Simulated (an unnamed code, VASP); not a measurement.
# Sn8F31 (V_F1): VASP beside the unnamed code

Wanted: the spread between two codes on one cell, functional and k mesh. The cell is taken from a series of runs on this material, whose earlier steps may have relaxed, scaled, displaced or heated it; both programs get it as it stands.

Method: plane waves, with VASP 6.6.1 beside it; PBE0 form with 39.1 % exact exchange, in the unnamed code.

## Step 1: Set-up

The cell holds 39 atoms: 8 Sn and 31 F. Its edges and angles: a = 9.486 Å, b = 9.486 Å, c = 9.486 Å, α = 129.6°, β = 129.6°, γ = 74.1°. It derives from SnF4 (SnF4 (I4/mmm)). Nearest the centre at fractional (0.376, 0.376, 0.500): Sn8 at 2.36 Å, F17 at 2.69 Å, F26 at 2.70 Å, F38 at 2.71 Å, F37 at 2.72 Å, F12 at 2.74 Å, F23 at 2.75 Å, F31 at 2.75 Å.

Coordinates:

```cif
data_structure
_symmetry_space_group_name_H-M 'P 1'
_symmetry_Int_Tables_number 1
_cell_length_a 9.4857
_cell_length_b 9.4857
_cell_length_c 9.4857
_cell_angle_alpha 129.566
_cell_angle_beta 129.566
_cell_angle_gamma 74.101
_cell_volume 494.58
loop_
_atom_site_label
_atom_site_type_symbol
_atom_site_fract_x
_atom_site_fract_y
_atom_site_fract_z
_atom_site_occupancy
Sn1 Sn 0.99853 0.99807 0.99963 1
Sn2 Sn 0.99675 0.99577 0.50140 1
Sn3 Sn 0.00003 0.49820 0.00223 1
Sn4 Sn 0.99858 0.49955 0.50110 1
Sn5 Sn 0.49920 0.99828 0.00142 1
Sn6 Sn 0.49994 0.99804 0.50107 1
Sn7 Sn 0.49998 0.49949 0.00253 1
Sn8 Sn 0.53341 0.53157 0.50234 1
F9 F 0.38854 0.38765 0.02873 1
F10 F 0.24552 0.00421 0.26022 1
F11 F 0.00481 0.24498 0.26044 1
F12 F 0.13308 0.13254 0.01995 1
F13 F 0.24833 0.99815 0.75073 1
F14 F 0.99897 0.24722 0.75078 1
F15 F 0.12135 0.12089 0.50118 1
F16 F 0.37407 0.87335 0.00128 1
F17 F 0.25304 0.49723 0.25638 1
F18 F 0.99904 0.74882 0.25207 1
F19 F 0.12501 0.62339 0.00166 1
F20 F 0.38832 0.86036 0.50125 1
F21 F 0.24551 0.48580 0.74187 1
F22 F 0.01900 0.75516 0.76445 1
F23 F 0.13329 0.61371 0.50128 1
F24 F 0.87471 0.37347 0.00209 1
F25 F 0.74962 0.99800 0.25213 1
F26 F 0.49811 0.25135 0.25556 1
F27 F 0.62467 0.12359 0.00147 1
F28 F 0.86046 0.38828 0.50125 1
F29 F 0.75563 0.01825 0.76419 1
F30 F 0.48650 0.24509 0.74201 1
F31 F 0.61422 0.13264 0.50124 1
F32 F 0.86053 0.85969 0.97277 1
F33 F 0.75570 0.49210 0.23802 1
F34 F 0.49282 0.75517 0.23825 1
F35 F 0.61411 0.61351 0.98198 1
F36 F 0.87145 0.87039 0.50129 1
F37 F 0.74473 0.49712 0.74804 1
F38 F 0.49809 0.74301 0.74725 1
F39 F 0.65775 0.65723 0.50106 1
```

## Step 2: unnamed code: single point, PBE0 form with 39.1 % exact exchange

The unnamed code runs on its default PAW (the set named soft_2) files.

With cell and atoms fixed, the geometry can't cause a difference; cores, projectors, grids and the points listed under the comparison can.

input.yaml reads:

```yaml
crystal:
  checkpoint: "../q0_M1.relax.run"
  host: checkpoint
basis:
  ecutwfc: 420
  xc_grid: 2
hamiltonian:
  xc: { preset: pbe0, exx: 0.391 }
kpoints:
  mp_grid: { grid: [1, 1, 1] }
magnetization:
  spin_polarized: true
  initial_magnetization: 1
  spin_locking: { lock_magnetization: hard }
scf:
  occupations: { method: fixed }
  max_iter: 60
output:
  forces: true
  charged_corrections:
    epsilon: 2.56
    static_epsilon: [12.48, 12.48, 4.33]
    defect_position: [0.37568, 0.37568, 0.5]
  eigenvalues: true
  eigenstates: { localisation: true }
  populations: true
  efg: {}
  write_density: true
  write_potential: true
  volumetric_format: npy
checkpoint:
  write: "../q0_M1.hyb.run"
  compress: false
  write_wavefunctions: false
  write_every: 100000
```

Launch:

```console
$ dft run input.yaml --threads 4 --pin off --max-ram 9420MiB --backend cpu --events-out ev --progress --plain --runs-dir out
```

Numbers of over 12 decimals in the logs are rounded to 6 here.

The log of the run:

```text
crystal.checkpoint: the structure is that of <dir>, a `relax` run, at its step 6: its result, under lda at a charge of 0 e; 39 atoms read, 0 with a starting moment; this deck's functional is {"exchange":"pbe","correlation":"pbe","exx":{"coeff":0.391,"omega":null}}; no density is read with it (checkpoint.read); crystal.structure_sha256 for this input is
Sn: output.efg is read without spin–orbit coupling, which moves field gradients at and beside such atoms by some per cent and up to a factor of two; PAW files take it under magnetization.noncollinear and magnetization.spin_orbit
Engine: dft, aarch64-unknown-linux-gnu
Pseudopotentials: kind: paw
Pseudopotential: Sn, paw, valence charge 14, recommended cutoff 420 eV (normal), Sn.paw
Pseudopotential: F, paw, valence charge 7, recommended cutoff 420 eV (normal), F.paw
Functional definition: unnamed
  parameter a_1 = 0.391
  exchange = (1 - a_1)*pbe_x + a_1*exact_x
  correlation = pbe_c
davidson cushion auto → on  (no smearing: the cushion is to keep the highest requested band from converging to the state above it; pin scf.eigensolver.cushion to override)
Crystal: 39 atoms, lattice volume = 494.579 Å³
Basis set: ecut = 420 eV, 9669 PW (Γ), exchange–correlation on 128×128×128 points (8 copies of the dense FFT grid, shifted against one another)
Bands: 204, of which v1, the nominal top of the filled ones, is band 165 counted from 1 (164 counted from 0)
Symmetry: 1 space group operations
Space group: P1 (ITA 1), of the structure as read, at distance tolerance 7.9e-5 Å
Magnetic group: BNS 1.1 (UNI 1), of the structure as read, at distance tolerance 7.9e-5 Å
k-points: 1
Non-local potential: Sn, projectors of the file, l = 0: 2, l = 1: 2, l = 2: 2, l = 3: 2
Non-local potential: F, projectors of the file, l = 0: 2, l = 1: 2, l = 2: 1
PAW form: soft (Blöchl's): semilocal exchange-correlation on the pseudo side does not see the compensation charge
PAW frozen core: Sn, regenerated for the run's functional, and the local potential with it (the file was generated under x = pbe(κ = 0.804, μ = 0.219515), c = pbe(β = 0.066725))
PAW frozen core: F, regenerated for the run's functional, and the local potential with it (the file was generated under x = pbe(κ = 0.804, μ = 0.219515), c = pbe(β = 0.066725))
PAW one-centre angular grid: Sn, 590 points (default); XC on 64 Gauss nodes
PAW one-centre angular grid: F, 110 points (default); XC on 64 Gauss nodes
Starting moments: Σ|m| = 1 μB on 39 of 39 sites
Initial wavefunctions: pseudopotential atomic-orbital guess
Functional: x = pbe(κ = 0.804, μ = 0.219515), c = pbe(β = 0.066725), warm-up for x = 0.609 pbe(κ = 0.804, μ = 0.219515) + 0.391 exact, c = pbe(β = 0.066725)
iter 1 solved again at ethr=7.92e-3 eV; its pass at ethr=1.00e-1 eV (dr2=2.61e1 eV) is discarded
SCF iter   1: F=—  HF=-73267.578178 eV  |F-HF|=—  |Δ(HF+E_count)|=         —  Δρ=4.70e-2 (↑4.44e-2 ↓4.70e-2)  dr2=2.56e1  dr2_m=6.56e-2  M=1.000 μB ∫|m|=1.054 μB  β_m=0.30  ethr=7.92e-3  ⟨swp⟩=3.0  Hψ=2209  notcnv=0
preconditioner: auto → none  [insulator: Δε(μ)=1.490 eV  Ē_g=21.131 eV  n_scr=130 (ndim 8)  ℏωp=30.3 eV  f_vac=0.054]
SCF iter   2: F=—  HF=-73259.029356 eV  |F-HF|=—  |Δ(HF+E_count)|=    8.55e0  Δρ=2.68e-2 (↑2.47e-2 ↓2.68e-2)  dr2=7.40e0  dr2_m=3.34e-2  M=1.000 μB ∫|m|=1.066 μB  β_m=0.46  ethr=7.79e-3  ⟨swp⟩=3.0  Hψ=918  notcnv=0
iter 3 solved again at ethr=1.50e-4 eV; its pass at ethr=2.25e-3 eV (dr2=4.94e-1 eV) is discarded
SCF iter   3: F=—  HF=-73256.534887 eV  |F-HF|=—  |Δ(HF+E_count)|=    2.49e0  Δρ=8.48e-3 (↑8.15e-3 ↓8.48e-3)  dr2=4.68e-1  dr2_m=5.27e-3  M=1.000 μB ∫|m|=1.084 μB  β_m=0.47  ethr=1.50e-4  ⟨swp⟩=3.0  Hψ=2102  notcnv=0
SCF iter   4: F=—  HF=-73256.407034 eV  |F-HF|=—  |Δ(HF+E_count)|=   1.28e-1  Δρ=2.55e-3 (↑2.45e-3 ↓2.55e-3)  dr2=5.68e-2  dr2_m=1.53e-3  M=1.000 μB ∫|m|=1.095 μB  β_m=0.54  ethr=1.42e-4  ⟨swp⟩=3.5  Hψ=1024  notcnv=0
SCF iter   5: F=—  HF=-73256.403321 eV  |F-HF|=—  |Δ(HF+E_count)|=   3.71e-3  Δρ=1.62e-3 (↑1.49e-3 ↓1.62e-3)  dr2=3.27e-2  dr2_m=1.89e-4  M=1.000 μB ∫|m|=1.101 μB  β_m=0.44  ethr=1.73e-5  ⟨swp⟩=4.5  Hψ=1315  notcnv=0
SCF iter   6: F=—  HF=-73256.396434 eV  |F-HF|=—  |Δ(HF+E_count)|=   6.89e-3  Δρ=2.39e-4 (↑2.31e-4 ↓2.39e-4)  dr2=3.85e-4  dr2_m=7.30e-5  M=1.000 μB ∫|m|=1.103 μB  β_m=0.59  ethr=9.94e-6  ⟨swp⟩=3.0  Hψ=991  notcnv=0
SCF iter   7: F=—  HF=-73256.396838 eV  |F-HF|=—  |Δ(HF+E_count)|=   4.04e-4  Δρ=1.60e-4 (↑1.60e-4 ↓1.01e-4)  dr2=1.81e-4  dr2_m=1.40e-5  M=1.000 μB ∫|m|=1.105 μB  β_m=0.54  ethr=1.17e-7  ⟨swp⟩=4.0  Hψ=1438  notcnv=0
SCF iter   8: F=—  HF=-73256.396839 eV  |F-HF|=—  |Δ(HF+E_count)|=   9.93e-7  Δρ=5.86e-5 (↑5.86e-5 ↓5.39e-5)  dr2=3.35e-5  dr2_m=2.70e-6  M=1.000 μB ∫|m|=1.105 μB  β_m=0.52  ethr=5.52e-8  ⟨swp⟩=3.5  Hψ=1057  notcnv=0
[...]
electrostatic potential = -737.497409 V   contact ρ = 3120.695343 e/Å³   contact ρ_s (e/Å³): all electrons +1.766064, valence +1.878937
  atom  24  F  V_zz =   +15.477093   η = 0.0031   by run symmetry: allowed
            electrostatic potential = -738.743466 V   contact ρ = 3120.902205 e/Å³   contact ρ_s (e/Å³): all electrons +0.233260, valence +0.286592
  atom  25  Sn V_zz =   -28.479272   η = 0.0388   by run symmetry: allowed
            electrostatic potential = -8168.017071 V   contact ρ = 1233368.627210 e/Å³   contact ρ_s (e/Å³): all electrons +1.946885, valence +1.862284
  atom  26  F  V_zz =   +15.999046   η = 0.0652   by run symmetry: allowed
            electrostatic potential = -738.371805 V   contact ρ = 3120.930947 e/Å³   contact ρ_s (e/Å³): all electrons +0.130999, valence +0.137159
  atom  27  F  V_zz =   +18.490543   η = 0.0734   by run symmetry: allowed
            electrostatic potential = -737.089868 V   contact ρ = 3119.174681 e/Å³   contact ρ_s (e/Å³): all electrons +0.168910, valence +0.175154
  atom  28  F  V_zz =   +17.844480   η = 0.0679   by run symmetry: allowed
            electrostatic potential = -737.083222 V   contact ρ = 3119.105001 e/Å³   contact ρ_s (e/Å³): all electrons +0.137917, valence +0.142930
  atom  29  F  V_zz =   +16.159402   η = 0.0613   by run symmetry: allowed
            electrostatic potential = -738.647549 V   contact ρ = 3121.031391 e/Å³   contact ρ_s (e/Å³): all electrons +0.102511, valence +0.108391
  atom  30  Sn V_zz =   -28.476683   η = 0.0386   by run symmetry: allowed
            electrostatic potential = -8168.017389 V   contact ρ = 1233368.627160 e/Å³   contact ρ_s (e/Å³): all electrons +1.948365, valence +1.863698
  atom  31  F  V_zz =   +15.997354   η = 0.0651   by run symmetry: allowed
            electrostatic potential = -738.369729 V   contact ρ = 3120.931319 e/Å³   contact ρ_s (e/Å³): all electrons +0.130999, valence +0.137158
  atom  32  F  V_zz =   +18.494846   η = 0.0735   by run symmetry: allowed
            electrostatic potential = -737.091236 V   contact ρ = 3119.174956 e/Å³   contact ρ_s (e/Å³): all electrons +0.169059, valence +0.175307
  atom  33  F  V_zz =   +18.502328   η = 0.0730   by run symmetry: allowed
            electrostatic potential = -737.089671 V   contact ρ = 3119.173869 e/Å³   contact ρ_s (e/Å³): all electrons +0.169501, valence +0.175771
  atom  34  F  V_zz =   +16.162142   η = 0.0614   by run symmetry: allowed
            electrostatic potential = -738.648242 V   contact ρ = 3121.031715 e/Å³   contact ρ_s (e/Å³): all electrons +0.102546, valence +0.108425
  atom  35  Sn V_zz =   -12.406023   η = 0.0025   by run symmetry: allowed
            electrostatic potential = -8168.351388 V   contact ρ = 1233493.109180 e/Å³   contact ρ_s (e/Å³): all electrons +91.367685, valence +87.656983
  atom  36  F  V_zz =   +15.524750   η = 0.0001   by run symmetry: allowed
            electrostatic potential = -738.535968 V   contact ρ = 3120.807678 e/Å³   contact ρ_s (e/Å³): all electrons +0.125453, valence +0.142414
  atom  37  F  V_zz =   +18.655929   η = 0.0452   by run symmetry: allowed
            electrostatic potential = -737.499253 V   contact ρ = 3120.698788 e/Å³   contact ρ_s (e/Å³): all electrons +1.772169, valence +1.885954
  atom  38  F  V_zz =   +18.662025   η = 0.0454   by run symmetry: allowed
            electrostatic potential = -737.497281 V   contact ρ = 3120.695921 e/Å³   contact ρ_s (e/Å³): all electrons +1.766116, valence +1.879007
  atom  39  F  V_zz =   +13.989869   η = 0.0002   by run symmetry: allowed
            electrostatic potential = -738.378133 V   contact ρ = 3121.192656 e/Å³   contact ρ_s (e/Å³): all electrons +0.701438, valence +0.838721
--- Band table (eV) ---
  k-point 0 ↑: bands = [... 161 lower, -0.4059, -0.1709, -0.1708, 4.9246, 8.6300, 9.9321, 10.8934, 10.9812, ... 35 higher]
  k-point 0 ↓: bands = [... 161 lower, -0.3874, -0.1510, -0.1509, 7.5607, 9.0252, 10.4008, 11.0253, 11.0255, ... 35 higher]
--- Löwdin populations: 39 sites ---
  site symbol       q [e]    m [muB]
     0     Sn     11.7272     0.0141
     1      F      7.5408     0.0012
     2      F      7.5175     0.0003
     3      F      7.5174     0.0004
     4      F      7.5412     0.0016
     5     Sn     11.7311     0.0241
     6      F      7.5144     0.0010
     7      F      7.5145     0.0010
     8      F      7.5541     0.0081
     9     Sn     11.7729     0.0625
    10      F      7.5492     0.0250
    11      F      7.5082     0.0235
    12      F      7.5145     0.0010
    13      F      7.5530     0.0223
    14     Sn     11.7272     0.0141
    15      F      7.5408     0.0012
    16      F      7.5175     0.0003
    17      F      7.5094     0.0005
    18      F      7.5412     0.0016
    19     Sn     11.7729     0.0625
    20      F      7.5492     0.0250
    21      F      7.5146     0.0010
    22      F      7.5081     0.0238
    23      F      7.5530     0.0224
[...]
31      F      7.5094     0.0005
    32      F      7.5093     0.0005
    33      F      7.5413     0.0016
    34     Sn     12.0780     0.5096
    35      F      7.5517     0.0070
    36      F      7.5080     0.0241
    37      F      7.5081     0.0238
    38      F      7.5464     0.0500
  spilling = 0.004116 (of n_electrons = 329.000000)
```

Elapsed: 1.9 min, on 4 threads of Arm Neoverse V2, shared host; peak memory 1.6 GiB.

The column dr2 measures how far the density is from self-consistency, as an energy; F and HF (Harris–Foulkes) agree once it is small.

(Continued in part 2 of 2.)

[Lines on the potential files, build, host, timing and source positions are cut from VASP's logs without a mark.]

[Logs are printed without paths, hosts, clocks, repeated set-up lines and the standing remarks that a program may print on its own settings, such as how far it seeks lower states.]

[Hosts, paths, dates, database ids (printed as entryN), source tags and the programs' standing remarks are cut or masked in the printed files.]

[VASP runs that did not converge can be left out without a line of their own.]
